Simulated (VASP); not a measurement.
# Cs4TlPb3Br12 (a cell with a defect) in VASP: single point with PBE

Aim: the single point of Cs4TlPb3Br12 (a cell with a defect) with PBE.

All numbers are computed with VASP 6.6.1; they aren't measurements. Logs are shortened: lines on timing, memory, paths and dates and some standing lists are left out, and cuts for length are marked.

### Step 1. The cell of the first run

The cell holds a defect, 20 atoms: a = 10.167 Å, b = 10.167 Å, c = 10.167 Å, α = 109.47°, β = 70.53°, γ = 70.53°.

### Step 2. Single point, PBE, collinear spin

Input file INCAR:

```
SYSTEM = Cs4TlPb3Br12
PREC = Accurate
ENCUT = 520
EDIFF = 1E-6
ISMEAR = -1
SIGMA = 0.01
LREAL = Auto
LASPH = .TRUE.
NELM = 150
ALGO = Normal
ISIF = 2
LWAVE = .FALSE.
LCHARG = .TRUE.
ISPIN = 2
MAGMOM = 1 0 0 0 0 0 0 0 0 0 0 0 0 0 0 0 0 0 0 0
LORBIT = 11
NUPDOWN = 1.0
GGA = PE
LELF = .TRUE.
LVHAR = .TRUE.
NBANDS = 108
```

Input file KPOINTS:

```
Automatic mesh
0
G
  1 1 1
  0 0 0
```

Input file POSCAR:

```
Cs4TlPb3Br12
1.0
   -5.8700000000     -5.8700000000     -5.8700000000
   -5.8700000000     -5.8700000000      5.8700000000
   -5.8700000000      5.8700000000     -5.8700000000
Tl Pb Cs Br
1 3 4 12
Direct
    0.0000000000      0.5000000000      0.0000000000
    0.0000000000      0.0000000000      0.5000000000
    0.5000000000      0.5000000000      0.5000000000
    0.5000000000      0.0000000000      0.0000000000
    0.5000000000      0.5000000000      0.0000000000
    0.5000000000      0.0000000000      0.5000000000
    0.0000000000      0.5000000000      0.5000000000
    0.0000000000      0.0000000000      0.0000000000
    0.2508495924      0.2491504076      0.0000000000
    0.2500000000      0.7500000000      0.5000000000
    0.7500000000      0.2500000000      0.5000000000
    0.7491504076      0.7508495924      0.0000000000
    0.2508495924      0.5000000000      0.7491504076
    0.2500000000      0.0000000000      0.2500000000
    0.7491504076      0.5000000000      0.2508495924
    0.7500000000      0.0000000000      0.7500000000
    0.0000000000      0.7508495924      0.2508495924
    0.0000000000      0.2491504076      0.7491504076
    0.5000000000      0.7500000000      0.7500000000
    0.5000000000      0.2500000000      0.2500000000
```

Potentials or basis: VASP PAW PBE potentials, release 64 (Tl_d, Pb_d, Cs_sv, Br).

Command:

```sh
cat potpaw_PBE.64/Tl_d/POTCAR potpaw_PBE.64/Pb_d/POTCAR potpaw_PBE.64/Cs_sv/POTCAR potpaw_PBE.64/Br/POTCAR > POTCAR
mpirun -np 1 vasp_gam > vasp.out
```

OUTCAR:

```text
SYSTEM = Cs4TlPb3Br12
   PREC = Accurate
   ENCUT = 520
   EDIFF = 1E-6
   ISMEAR = -1
   LREAL = Auto
   LASPH = .TRUE.
   NELM = 150
   ISIF = 2
   ISPIN = 2
   LORBIT = 11
   NUPDOWN = 1.0
   GGA = PE

 ion  position               nearest neighbor table
   1  0.000  0.500  0.000-   9 2.94  12 2.94  13 2.94  15 2.94  17 2.94  18 2.94
   2  0.000  0.000  0.500-  17 2.93  18 2.93  14 2.94  16 2.94  10 2.94  11 2.94
   3  0.500  0.500  0.500-  13 2.93  15 2.93  10 2.94  11 2.94  19 2.94  20 2.94
   4  0.500  0.000  0.000-   9 2.93  12 2.93  14 2.94  16 2.94  19 2.94  20 2.94
   5  0.500  0.500  0.000-
   6  0.500  0.000  0.500-
   7  0.000  0.500  0.500-
   8  0.000  0.000  0.000-
   9  0.251  0.249  0.000-   4 2.93   1 2.94
  10  0.250  0.750  0.500-   2 2.94   3 2.94
  11  0.750  0.250  0.500-   2 2.94   3 2.94
  12  0.749  0.751  0.000-   4 2.93   1 2.94
  13  0.251  0.500  0.749-   3 2.93   1 2.94
  14  0.250  0.000  0.250-   2 2.94   4 2.94
  15  0.749  0.500  0.251-   3 2.93   1 2.94
  16  0.750  0.000  0.750-   2 2.94   4 2.94
  17  0.000  0.751  0.251-   2 2.93   1 2.94
  18  0.000  0.249  0.749-   2 2.93   1 2.94
  19  0.500  0.750  0.750-   3 2.94   4 2.94
  20  0.500  0.250  0.250-   3 2.94   4 2.94

  LATTYP: Found a body centered cubic cell.
 ALAT       =    11.7400000000

  Lattice vectors:

 A1 = (   5.8700000000,   5.8700000000,  -5.8700000000)
 A2 = (  -5.8700000000,  -5.8700000000,  -5.8700000000)
 A3 = (  -5.8700000000,   5.8700000000,   5.8700000000)

Analysis of symmetry for initial positions (statically):
=====================================================================
 Subroutine PRICEL returns:
 Original cell was already a primitive cell.

 Routine SETGRP: Setting up the symmetry group for a
 body centered cubic supercell.

 Subroutine GETGRP returns: Found 48 space group operations
 (whereof 12 operations were pure point group operations)
 out of a pool of 48 trial point group operations.

The static configuration has the point symmetry D_3d.
 The point group associated with its full space group is O_h .

Analysis of symmetry for dynamics (positions and initial velocities):
=====================================================================
 Subroutine PRICEL returns:
 Original cell was already a primitive cell.

 Routine SETGRP: Setting up the symmetry group for a
 body centered cubic supercell.

 Subroutine GETGRP returns: Found 48 space group operations
[... 170 lines left out ...]

 Free energy of the ion-electron system (eV)
  ---------------------------------------------------
  ext. energy  EPLUGINS =         0.00000000
  ---------------------------------------------------
  free energy    TOTEN  =       -58.72019035 eV

  energy without entropy =      -58.72019035  energy(sigma->0) =      -58.72019035

 E-fermi :   0.9110     XC(G=0):  -7.6230

 val. band max:        1.2465224094   @ k =   0.0000   0.0000   0.0000
 cond. band min:       1.4588825650   @ k =   0.0000   0.0000   0.0000
 fundamental gap:      0.2123601557
 Fermi energy:         1.5071758871

 spin component 1

 k-point     1 :       0.0000    0.0000    0.0000
  band No.  band energies     occupation
      1     -20.2038      1.00000
      2     -20.2018      1.00000
      3     -20.2018      1.00000
      4     -20.2018      1.00000
      5     -15.7686      1.00000
      6     -15.7686      1.00000
[... 91 lines left out ...]
     98       6.1492      0.00000
     99       6.1492      0.00000
 Fermi energy:         0.9109618281

 spin component 2

 k-point     1 :       0.0000    0.0000    0.0000
  band No.  band energies     occupation
      1     -20.2038      1.00000
      2     -20.2018      1.00000
      3     -20.2018      1.00000
      4     -20.2018      1.00000
      5     -15.7611      1.00000
      6     -15.7611      1.00000
[... 91 lines left out ...]
     98       6.1561      0.00000
     99       6.1561      0.00000
 [bands above 99 left out]

------------------------ aborting loop because EDIFF is reached ----------------------------------------

  FORCE on cell =-STRESS in cart. coord.  units (eV):
  Direction    XX          YY          ZZ          XY          YZ          ZX
  --------------------------------------------------------------------------------------
  -------------------------------------------------------------------------------------
  Total       11.6906983     11.6906983     11.6906983      0.0000000     -0.0000000     -0.0000000
  in kB       23.1513724     23.1513724     23.1513724      0.0000000     -0.0000000     -0.0000000
  external PRESSURE =      23.1513724 kB  Pullay stress =       0.0000000 kB

 VOLUME and BASIS-vectors are now :
 -----------------------------------------------------------------------------
  energy-cutoff  :      520.00
  volume of cell :      809.05
      direct lattice vectors                 reciprocal lattice vectors
    -5.870000000 -5.870000000 -5.870000000     0.000000000 -0.085178876 -0.085178876
    -5.870000000 -5.870000000  5.870000000    -0.085178876  0.000000000  0.085178876
    -5.870000000  5.870000000 -5.870000000    -0.085178876  0.085178876  0.000000000

 POSITION                                       TOTAL-FORCE (eV/Angst)
 -----------------------------------------------------------------------------------
     -2.93500     -2.93500      2.93500        -0.000000      0.000000      0.000000
     -2.93500      2.93500     -2.93500        -0.000000      0.000000      0.000000
     -8.80500     -2.93500     -2.93500        -0.000000      0.000000      0.000000
     -2.93500     -2.93500     -2.93500        -0.000000      0.000000      0.000000
     -5.87000     -5.87000      0.00000        -0.000000      0.000000      0.000000
     -5.87000      0.00000     -5.87000        -0.000000      0.000000      0.000000
[... 12 lines left out ...]
    -11.74000     -2.93500     -2.93500        -0.000000      0.000000      0.000000
     -5.87000     -2.93500     -2.93500        -0.000000      0.000000      0.000000
 -----------------------------------------------------------------------------------
    total drift:                               -0.000000      0.000000     -0.000000

  FREE ENERGIE OF THE ION-ELECTRON SYSTEM (eV)
  ---------------------------------------------------
  free  energy   TOTEN  =       -58.7201903495 eV

  energy  without entropy=      -58.7201903495  energy(sigma->0) =      -58.72019035

 total charge

# of ion       s       p       d       tot
------------------------------------------
    1        1.156   0.238   9.718  11.112
    2        1.535   0.417   9.865  11.817
    3        1.535   0.417   9.865  11.817
    4        1.535   0.417   9.865  11.817
    5        1.829   4.713   0.012   6.554
    6        1.829   4.713   0.012   6.554
[... 12 lines left out ...]
   19        1.606   3.287   0.006   4.898
   20        1.606   3.287   0.006   4.898
--------------------------------------------------
tot         32.368  59.606  39.435 131.409

 magnetization (x)

# of ion       s       p       d       tot
------------------------------------------
    1        0.260   0.002   0.003   0.264
    2        0.014  -0.002   0.004   0.016
    3        0.014  -0.002   0.004   0.016
    4        0.014  -0.002   0.004   0.016
    5       -0.000  -0.000   0.000  -0.000
    6       -0.000  -0.000   0.000  -0.000
[... 12 lines left out ...]
   19        0.000  -0.001   0.000  -0.000
   20        0.000  -0.001   0.000  -0.000
--------------------------------------------------
tot          0.327   0.497   0.020   0.844
```

stdout:

```text
POSCAR found type information on POSCAR TlPbCsBr
 POSCAR found :  4 types and      20 ions
 scaLAPACK will be used
 LDA part: xc-table for (Slater+PW92), standard interpolation
 POSCAR, INCAR and KPOINTS ok, starting setup
 FFT: planning ... GRIDC
 FFT: planning ... GRID_SOFT
 FFT: planning ... GRID
 WAVECAR not read
 entering main loop
```

Run time: 5.2 min. Hardware: 1 thread of Intel Xeon Platinum 8488C (Sapphire Rapids), shared host; peak memory 1.3 GiB.

Results:

| Quantity | Value |
| --- | --- |
| Free energy | -58.7202 eV |
| Pressure | 2.3 GPa |
| Largest force | 0.009 eV/Å |
| Net moment | 1.00 μB per cell |
| Site moments | Tl +0.26; Pb +0.02; Cs -0.00; Br +0.09, -0.00 (each value once) μB |
| Valence electrons inside the program's atomic spheres | Tl 11.11; Pb 11.82; Cs 6.55; Br 4.87, 4.90 (each value once) |

Forces in eV/Å, atoms in the order of the input:
```
Tl   0.000  0.000  0.000
Pb   0.000  0.000  0.000
Pb   0.000  0.000  0.000
Pb   0.000  0.000  0.000
Cs   0.000  0.000  0.000
Cs   0.000  0.000  0.000
Cs   0.000  0.000  0.000
Cs   0.000  0.000  0.000
Br   0.000  0.000  0.009
Br   0.000  0.000  0.000
Br   0.000  0.000  0.000
Br   0.000  0.000 -0.009
Br   0.000  0.009  0.000
Br   0.000  0.000  0.000
Br   0.000 -0.009  0.000
Br   0.000  0.000  0.000
Br   0.009  0.000  0.000
Br  -0.009  0.000  0.000
Br   0.000  0.000  0.000
Br   0.000  0.000  0.000
```

Caveat: the k points lie up to 0.76 Å⁻¹ apart; spin-orbit coupling is left out, which moves the levels of the heavy elements; the total moment is fixed, so each spin has its own Fermi level and the state may be an excited one.
